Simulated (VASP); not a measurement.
# ZnNi (P4/mmm) in VASP: a series of runs, part 2 of 2

VASP 6.6.1. Earlier steps stand in the parts before.

## Step 3: Single point, r2SCAN

POSCAR

```
ZnNi
1.0
    2.8318039838      0.0000000000      0.0000000000
    0.0000000000      2.8318039838      0.0000000000
    0.0000000000      0.0000000000      3.0402158860
Zn Ni
1 1
Direct
    0.5000000000      0.5000000000      0.5000000000
    0.0000000000      0.0000000000      0.0000000000
```

INCAR.step1

```
PREC     = Accurate       # precision mode
ENCUT    = 520            # plane-wave cutoff, eV
ISMEAR   = 0              # smearing method
SIGMA    = 0.15           # smearing width, eV
LREAL    = F              # projectors in reciprocal space
LASPH    = T              # aspherical terms in the spheres
NELM     = 60             # most SCF steps
NBANDS   = 18             # bands
GGA      = PE             # functional
ALGO     = Normal         # electronic algorithm
EDIFF    = 1E-4           # SCF threshold, eV
LWAVE    = T              # write WAVECAR
LCHARG   = F              # write CHGCAR
```

INCAR.step2

```
PREC     = Accurate       # precision mode
ENCUT    = 520            # plane-wave cutoff, eV
EDIFF    = 1E-7           # SCF threshold, eV
ISMEAR   = 0              # smearing method
SIGMA    = 0.15           # smearing width, eV
LREAL    = F              # projectors in reciprocal space
LASPH    = T              # aspherical terms in the spheres
NELM     = 60             # most SCF steps
ALGO     = Normal         # electronic algorithm
ISIF     = 2              # what is computed and relaxed
LWAVE    = F              # write WAVECAR
LCHARG   = F              # write CHGCAR
METAGGA  = R2SCAN         # meta-GGA
LMIXTAU  = T            
NBANDS   = 18             # bands
ISTART   = 1
```

KPOINTS

```
regular mesh
0
Gamma
  20 20 16
```

Potentials or basis: VASP PAW PBE potentials, release 64 (Zn, Ni).

The run is started by

```sh
$ cat potpaw_PBE.64/Zn/POTCAR potpaw_PBE.64/Ni/POTCAR > POTCAR
$ cp INCAR.step1 INCAR
$ mpirun -np 1 vasp_std > vasp.out
$ cp INCAR.step2 INCAR
$ mpirun -np 1 vasp_std > vasp.out
```

OUTCAR:

```text
PREC = Accurate
   ENCUT = 520
   EDIFF = 1E-7
   ISMEAR = 0
   LREAL = F
   LASPH = T
   NELM = 60
   ISIF = 2
   METAGGA = R2SCAN
   ISTART = 1

 ion  position               nearest neighbor table
   1  0.500  0.500  0.500-   2 2.51   2 2.51   2 2.51   2 2.51   2 2.51   2 2.51   2 2.51   2 2.51

   2  0.000  0.000  0.000-   1 2.51   1 2.51   1 2.51   1 2.51   1 2.51   1 2.51   1 2.51   1 2.51

  LATTYP: Found a simple tetragonal cell.
 ALAT       =     2.8318039838
 C/A-ratio  =     1.0735968674

  Lattice vectors:

 A1 = (   2.8318039838,   0.0000000000,   0.0000000000)
 A2 = (   0.0000000000,   2.8318039838,   0.0000000000)
 A3 = (   0.0000000000,   0.0000000000,   3.0402158860)

Analysis of symmetry for initial positions (statically):
=====================================================================
 Subroutine PRICEL returns:
 Original cell was already a primitive cell.

 Routine SETGRP: Setting up the symmetry group for a
 simple tetragonal supercell.

[... 163 lines left out ...]
  free energy    TOTEN  =       -21.32619002 eV

  energy without entropy =      -21.31582037  energy(sigma->0) =      -21.32100519

 E-fermi :   5.8298     XC(G=0): -13.8022

 val. band max:        5.8230911716   @ k =   0.5000   0.0500   0.2500
 cond. band min:       5.8302977264   @ k =   0.5000   0.3000   0.0000
 fundamental gap:      0.0072065547
 Fermi energy:         5.8298072691

 k-point     1 :       0.0000    0.0000    0.0000
  band No.  band energies     occupation
      1      -4.5702      2.00000
      2      -2.0569      2.00000
      3      -2.0124      2.00000
      4      -1.2510      2.00000
      5      -1.2510      2.00000
      6      -1.1710      2.00000
[... 481 lines left out ...]
      5      -1.2684      2.00000
      6      -1.2446      2.00000
[... 10 lines left out ...]
     17      25.5616      0.00000
     18      26.5907      0.00000

 [... further k-points ...]

------------------------ aborting loop because EDIFF is reached ----------------------------------------

  FORCE on cell =-STRESS in cart. coord.  units (eV):
  Direction    XX          YY          ZZ          XY          YZ          ZX
  --------------------------------------------------------------------------------------
  -------------------------------------------------------------------------------------
  Total       -1.1752604     -1.1752604     -0.8921555      0.0000000     -0.0000000      0.0000000
  in kB      -77.2349516    -77.2349516    -58.6300579      0.0000000     -0.0000000      0.0000000
  external PRESSURE =     -71.0333203 kB  Pullay stress =       0.0000000 kB

 VOLUME and BASIS-vectors are now :
 -----------------------------------------------------------------------------
  energy-cutoff  :      520.00
  volume of cell :       24.38
      direct lattice vectors                 reciprocal lattice vectors
     2.831803984  0.000000000  0.000000000     0.353131787  0.000000000  0.000000000
     0.000000000  2.831803984  0.000000000     0.000000000  0.353131787  0.000000000
     0.000000000  0.000000000  3.040215886     0.000000000  0.000000000  0.328924010

 POSITION                                       TOTAL-FORCE (eV/Angst)
 -----------------------------------------------------------------------------------
      1.41590      1.41590      1.52011         0.000000      0.000000      0.000000
      0.00000      0.00000      0.00000         0.000000      0.000000      0.000000
 -----------------------------------------------------------------------------------
    total drift:                                0.000000      0.000000     -0.000000

  FREE ENERGIE OF THE ION-ELECTRON SYSTEM (eV)
  ---------------------------------------------------
  free  energy   TOTEN  =       -21.3261900208 eV

  energy  without entropy=      -21.3158203668  energy(sigma->0) =      -21.32100519
```

Wall time 4.2 min (1 thread of Intel Xeon 6975P-C (Granite Rapids), shared host); peak memory 0.38 GiB.

Results:

```yaml
Free_energy: -21.3262 eV
Pressure: -7.1 GPa
Band_gap_on_the_k_mesh: zero (bands 11 and 12 overlap by 5.91 eV)
```

Levels at points of the mesh, in eV from the Fermi level:
```csv
k point,band 8,band 9,band 10,band 11,band 12,band 13,band 14,band 15
"(0.00, 0.00, 0.00)",-2.17,-1.01,-1.01,-0.97,5.87,8.53,8.53,11.68
"(0.50, 0.00, 0.00)",-2.26,-1.98,-1.69,-1.09,0.05,12.37,12.96,13.84
"(0.50, 0.50, 0.00)",-1.34,-1.34,-1.07,-1.07,-0.51,3.96,4.46,14.57
"(0.00, 0.00, 0.50)",-2.39,-1.62,-1.62,-1.02,-0.49,13.91,13.91,14.91
"(0.50, 0.00, 0.50)",-1.68,-1.49,-1.28,-1.16,-0.67,3.33,3.70,16.50
"(0.50, 0.50, 0.50)",-3.25,-0.68,-0.50,5.24,5.42,5.42,5.69,5.83
```

Caveat: the cell stands under tension; the PAW data sets were made with another functional, which shifts forces and pressure a little. Spin polarisation is off, so any magnetic state and its effect on volume and gap are missing.

## Step 4: Single point, r2SCAN

POSCAR

```
ZnNi
1.0
    2.9668514505      0.0000000000      0.0000000000
    0.0000000000      2.9668514505      0.0000000000
    0.0000000000      0.0000000000      2.7697412375
Zn Ni
1 1
Direct
    0.5000000000      0.5000000000      0.5000000000
    0.0000000000      0.0000000000      0.0000000000
```

INCAR.step1: that of step 3 with these lines changed.

```diff
@@ -6,3 +6,3 @@
 LASPH    = T              # aspherical terms in the spheres
-NELM     = 60             # most SCF steps
+NELM     = 80             # most SCF steps
 NBANDS   = 18             # bands
```

INCAR.step2: that of step 3 with these lines changed.

```diff
@@ -2,3 +2,3 @@
 ENCUT    = 520            # plane-wave cutoff, eV
-EDIFF    = 1E-7           # SCF threshold, eV
+EDIFF    = 1E-6           # SCF threshold, eV
 ISMEAR   = 0              # smearing method
@@ -7,3 +7,3 @@
 LASPH    = T              # aspherical terms in the spheres
-NELM     = 60             # most SCF steps
+NELM     = 80             # most SCF steps
 ALGO     = Normal         # electronic algorithm
```

KPOINTS is that of step 3.

The run is started by

```sh
$ cat potpaw_PBE.64/Zn/POTCAR potpaw_PBE.64/Ni/POTCAR > POTCAR
$ cp INCAR.step1 INCAR
$ mpirun -np 1 vasp_std > vasp.out
$ cp INCAR.step2 INCAR
$ mpirun -np 1 vasp_std > vasp.out
```

It took 7.9 min on 1 thread of AMD EPYC 9R45 (Zen 5), shared host; peak memory 0.34 GiB.

Results (log left out):

| Property | Result |
| --- | --- |
| Free energy | -21.3194 eV |
| Pressure | -7.0 GPa |
| Band gap on the k mesh | zero (bands 11 and 12 overlap by 5.94 eV) |

Stress tensor (GPa, compression positive):
```
-7.32  0.00  0.00
 0.00 -7.32  0.00
 0.00  0.00 -6.23
```

Levels at points of the mesh, in eV from the Fermi level:
```tsv
k point	band 7	band 8	band 9	band 10	band 11	band 12	band 13	band 14	band 15	band 16
(0.00, 0.00, 0.00)	-2.25	-2.12	-1.00	-0.93	-0.93	6.77	6.77	9.48	12.21	12.81
(0.50, 0.00, 0.00)	-5.06	-2.32	-1.80	-1.51	-1.00	-0.27	12.63	13.40	14.22	15.02
(0.50, 0.50, 0.00)	-2.15	-1.73	-1.73	-1.13	-1.13	-0.67	3.16	3.44	17.18	18.73
(0.00, 0.00, 0.50)	-4.30	-2.16	-1.86	-1.86	-1.08	0.26	13.40	13.40	14.07	14.07
(0.50, 0.00, 0.50)	-1.83	-1.33	-1.31	-1.20	-1.11	-0.53	3.78	4.25	15.22	16.78
(0.50, 0.50, 0.50)	-3.29	-3.17	-0.63	-0.47	5.26	5.36	5.63	5.63	5.65	6.30
```

Caveat: the cell stands under tension; the PAW data sets were made with another functional, which shifts forces and pressure a little.

## Step 5: Summary

```tsv
cell	gap on the mesh (eV)	pressure (GPa)
a = 2.907, b = 2.907, c = 2.884 Å, 2 atoms	none	-7.2
a = 2.832, b = 2.832, c = 3.040 Å, 2 atoms	none	-7.1
a = 2.967, b = 2.967, c = 2.770 Å, 2 atoms	none	-7.0
```

Alike in all rows: task single point; level r2SCAN; potentials or basis VASP PAW PBE potentials, release 64 (Zn, Ni); no spin polarisation; k mesh 20 × 20 × 16; cutoff (eV) 520; smearing gaussian 0.15 eV.

Caveats: the cell stands under tension; the PAW data sets were made with another functional, which shifts forces and pressure a little.

Absolute energies hang on the potentials; compare differences alone.
